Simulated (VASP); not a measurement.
# Sb2Au (Fm-3m) in VASP: a series of runs, part 2 of 2

VASP 6.6.1. Earlier steps stand in the parts before.

## (4) Single point, PBE

INCAR reads:

```
SYSTEM = Sb2Au
PREC = Accurate ; ENCUT = 520
EDIFF = 1E-6 ; ISMEAR = -1
SIGMA = 0.15 ; LREAL = .FALSE.
LASPH = .TRUE. ; NELM = 100
ALGO = Normal ; ISIF = 2
LWAVE = .FALSE. ; LCHARG = .FALSE.
GGA = PE ; NBANDS = 18
```

KPOINTS reads:

```
regular mesh
0
G
  6 6 6
  0 0 0
```

POSCAR reads:

```
Sb2Au
1.0
    0.0000000000      3.3280000000      3.3280000000
    3.3280000000      0.0000000000      3.3280000000
    3.3280000000      3.3280000000      0.0000000000
Sb Au
2 1
Direct
    0.2500000000      0.2500000000      0.2500000000
    0.7500000000      0.7500000000      0.7500000000
    0.0000000000      0.0000000000      0.0000000000
```

Potentials or basis: VASP PAW PBE potentials, release 64 (Sb, Au).

Started as:

```console
$ cat potpaw_PBE.64/Sb/POTCAR potpaw_PBE.64/Au/POTCAR > POTCAR
$ mpirun -np 1 vasp_std > vasp.out
```

OUTCAR:

```text
SYSTEM = Sb2Au
   PREC = Accurate
   ENCUT = 520
   EDIFF = 1E-6
   ISMEAR = -1
   LREAL = .FALSE.
   LASPH = .TRUE.
   NELM = 100
   ISIF = 2
   GGA = PE

 ion  position               nearest neighbor table
   1  0.250  0.250  0.250-   3 2.88   3 2.88   3 2.88   3 2.88   2 3.33   2 3.33   2 3.33   2 3.33
                             2 3.33   2 3.33
   2  0.750  0.750  0.750-   3 2.88   3 2.88   3 2.88   3 2.88   1 3.33   1 3.33   1 3.33   1 3.33
                             1 3.33   1 3.33
   3  0.000  0.000  0.000-   2 2.88   2 2.88   2 2.88   1 2.88   2 2.88   1 2.88   1 2.88   1 2.88

  LATTYP: Found a face centered cubic cell.
 ALAT       =     6.6560000000

  Lattice vectors:

 A1 = (   0.0000000000,   3.3280000000,   3.3280000000)
 A2 = (   3.3280000000,   0.0000000000,   3.3280000000)
 A3 = (   3.3280000000,   3.3280000000,   0.0000000000)

Analysis of symmetry for initial positions (statically):
=====================================================================
 Subroutine PRICEL returns:
 Original cell was already a primitive cell.

 Routine SETGRP: Setting up the symmetry group for a
[... 160 lines left out ...]

 E-fermi :   8.8718     XC(G=0): -10.4515

 val. band max:        8.7772192163   @ k =   0.5000   0.1667   0.0000
 cond. band min:       8.8907667122   @ k =   0.1667   0.0000   0.0000
 fundamental gap:      0.1135474959
 Fermi energy:         8.8717985538

 k-point     1 :       0.0000    0.0000    0.0000
  band No.  band energies     occupation
      1      -4.1906      2.00000
      2       2.0556      2.00000
      3       2.1655      2.00000
      4       2.1655      2.00000
      5       2.1655      2.00000
      6       3.4531      2.00000
[... 313 lines left out ...]
      5       3.1529      2.00000
      6       3.2554      2.00000
[... 10 lines left out ...]
     17      16.7326      0.00000
     18      18.1075      0.00000

------------------------ aborting loop because EDIFF is reached ----------------------------------------

  FORCE on cell =-STRESS in cart. coord.  units (eV):
  Direction    XX          YY          ZZ          XY          YZ          ZX
  --------------------------------------------------------------------------------------
  -------------------------------------------------------------------------------------
  Total        4.1402234      4.1402234      4.1402234     -0.0000000      0.0000000      0.0000000
  in kB       89.9817443     89.9817443     89.9817443     -0.0000000      0.0000000      0.0000000
  external PRESSURE =      89.9817443 kB  Pullay stress =       0.0000000 kB

 VOLUME and BASIS-vectors are now :
 -----------------------------------------------------------------------------
  energy-cutoff  :      520.00
  volume of cell :       73.72
      direct lattice vectors                 reciprocal lattice vectors
     0.000000000  3.328000000  3.328000000    -0.150240385  0.150240385  0.150240385
     3.328000000  0.000000000  3.328000000     0.150240385 -0.150240385  0.150240385
     3.328000000  3.328000000  0.000000000     0.150240385  0.150240385 -0.150240385

 POSITION                                       TOTAL-FORCE (eV/Angst)
 -----------------------------------------------------------------------------------
      1.66400      1.66400      1.66400        -0.000000     -0.000000     -0.000000
      4.99200      4.99200      4.99200         0.000000      0.000000      0.000000
      0.00000      0.00000      0.00000        -0.000000      0.000000      0.000000
 -----------------------------------------------------------------------------------
    total drift:                               -0.000000      0.000000      0.000000

  FREE ENERGIE OF THE ION-ELECTRON SYSTEM (eV)
  ---------------------------------------------------
  free  energy   TOTEN  =       -11.1899447252 eV

  energy  without entropy=      -11.0950017610  energy(sigma->0) =      -11.14247324
```

OSZICAR:

```text
N       E                     dE             d eps       ncg     rms          rms(c)
DAV:   1     0.104800794189E+03    0.10480E+03   -0.80558E+03   576   0.953E+02
DAV:   2    -0.779306815310E+01   -0.11259E+03   -0.10863E+03   700   0.191E+02
DAV:   3    -0.118158543645E+02   -0.40228E+01   -0.39810E+01   688   0.379E+01
DAV:   4    -0.118495869379E+02   -0.33733E-01   -0.33661E-01   650   0.386E+00
DAV:   5    -0.118500374067E+02   -0.45047E-03   -0.45046E-03   678   0.481E-01    0.840E+00
DAV:   6    -0.112532934927E+02    0.59674E+00   -0.34250E+00   608   0.168E+01    0.711E+00
DAV:   7    -0.112044389668E+02    0.48855E-01   -0.22701E-01   596   0.438E+00    0.392E+00
DAV:   8    -0.111919671733E+02    0.12472E-01   -0.37141E-02   638   0.126E+00    0.332E-01
DAV:   9    -0.111898476097E+02    0.21196E-02   -0.86947E-03   624   0.925E-01    0.144E-01
DAV:  10    -0.111899428324E+02   -0.95223E-04   -0.57650E-04   644   0.137E-01    0.484E-02
DAV:  11    -0.111899428679E+02   -0.35454E-07   -0.40624E-05   670   0.583E-02    0.146E-02
DAV:  12    -0.111899448061E+02   -0.19382E-05   -0.63289E-06   606   0.154E-02    0.619E-03
DAV:  13    -0.111899447252E+02    0.80832E-07   -0.13850E-06   510   0.100E-02
   1 F= -.11189945E+02 E0= -.11142473E+02  d E =-.949430E-01
```

stdout:

```text
POSCAR found type information on POSCAR SbAu
 POSCAR found :  2 types and       3 ions
 scaLAPACK will be used
 LDA part: xc-table for (Slater+PW92), standard interpolation
 POSCAR, INCAR and KPOINTS ok, starting setup
 FFT: planning ... GRIDC
 FFT: planning ... GRID_SOFT
 FFT: planning ... GRID
 WAVECAR not read
 entering main loop
```

Wall time 19 s (1 thread of AMD EPYC 9R45 (Zen 5), shared host); peak memory 0.18 GiB.

Results:

| Property | Result |
| --- | --- |
| Free energy | -11.1899 eV |
| Pressure | 9.0 GPa |
| Band gap on the k mesh | none (metal or under the smearing width) |

Levels at points of the mesh, in eV from the Fermi level:
```csv
k point,band 6,band 7,band 8,band 9,band 10,band 11,band 12,band 13,band 14,band 15
"(0.00, 0.00, 0.00)",-5.42,-5.42,-0.33,-0.33,-0.33,0.52,0.52,0.52,1.55,2.54
"(0.50, 0.00, 0.00)",-5.38,-5.38,-2.42,-2.42,-2.38,-1.53,0.17,0.17,4.74,6.07
"(0.50, 0.50, 0.00)",-5.30,-5.25,-4.68,-4.68,-3.72,0.36,3.67,3.67,3.94,6.60
```

## (5) Single point, PBE

INCAR reads:

```
PREC = Accurate ; ENCUT = 520
EDIFF = 1E-6 ; ISMEAR = -1
SIGMA = 0.1 ; LREAL = F
LASPH = T ; NELM = 100
ALGO = Fast ; ISIF = 2
LWAVE = F ; LCHARG = F
GGA = PE ; NBANDS = 18
```

KPOINTS reads:

```
Automatic mesh
0
Gamma
  6 6 6
```

POSCAR is that of step 4.

Started as:

```console
$ cat potpaw_PBE.64/Sb/POTCAR potpaw_PBE.64/Au/POTCAR > POTCAR
$ mpirun -np 1 vasp_std > vasp.out
```

Run time: 23 s. Hardware: 1 thread of AMD EPYC 9R45 (Zen 5), shared host; peak memory 0.18 GiB.

It converged, with:

| Item | Value |
| --- | --- |
| Free energy | -11.1623 eV |
| Pressure | 9.1 GPa |
| Band gap on the k mesh | none (metal or under the smearing width) |

Levels at points of the mesh, in eV from the Fermi level:
| k point | band 6 | band 7 | band 8 | band 9 | band 10 | band 11 | band 12 | band 13 | band 14 | band 15 |
| --- | --- | --- | --- | --- | --- | --- | --- | --- | --- | --- |
| (0.00, 0.00, 0.00) | -5.45 | -5.45 | -0.36 | -0.36 | -0.36 | 0.49 | 0.49 | 0.49 | 1.52 | 2.51 |
| (0.50, 0.00, 0.00) | -5.42 | -5.42 | -2.45 | -2.45 | -2.41 | -1.56 | 0.14 | 0.14 | 4.71 | 6.04 |
| (0.50, 0.50, 0.00) | -5.33 | -5.28 | -4.71 | -4.71 | -3.75 | 0.33 | 3.64 | 3.64 | 3.91 | 6.57 |

The run has no spin-orbit coupling, so splittings on Au, Sb are missing.

## (6) The runs side by side

```tsv
smearing	gap on the mesh (eV)	pressure (GPa)
fermi-dirac 0.05 eV	none	9.1
fermi-dirac 0.25 eV	none	9.0
fermi-dirac 0.15 eV	none	9.0
fermi-dirac 0.1 eV	none	9.1
```

Alike in all rows: task single point; level PBE; potentials or basis VASP PAW PBE potentials, release 64 (Sb, Au); no spin polarisation; cell as given; k mesh 6 × 6 × 6; cutoff (eV) 520.

Every run on the cell as given and a fine mesh finds a metal.

Absolute energies hang on the potentials; compare differences alone.
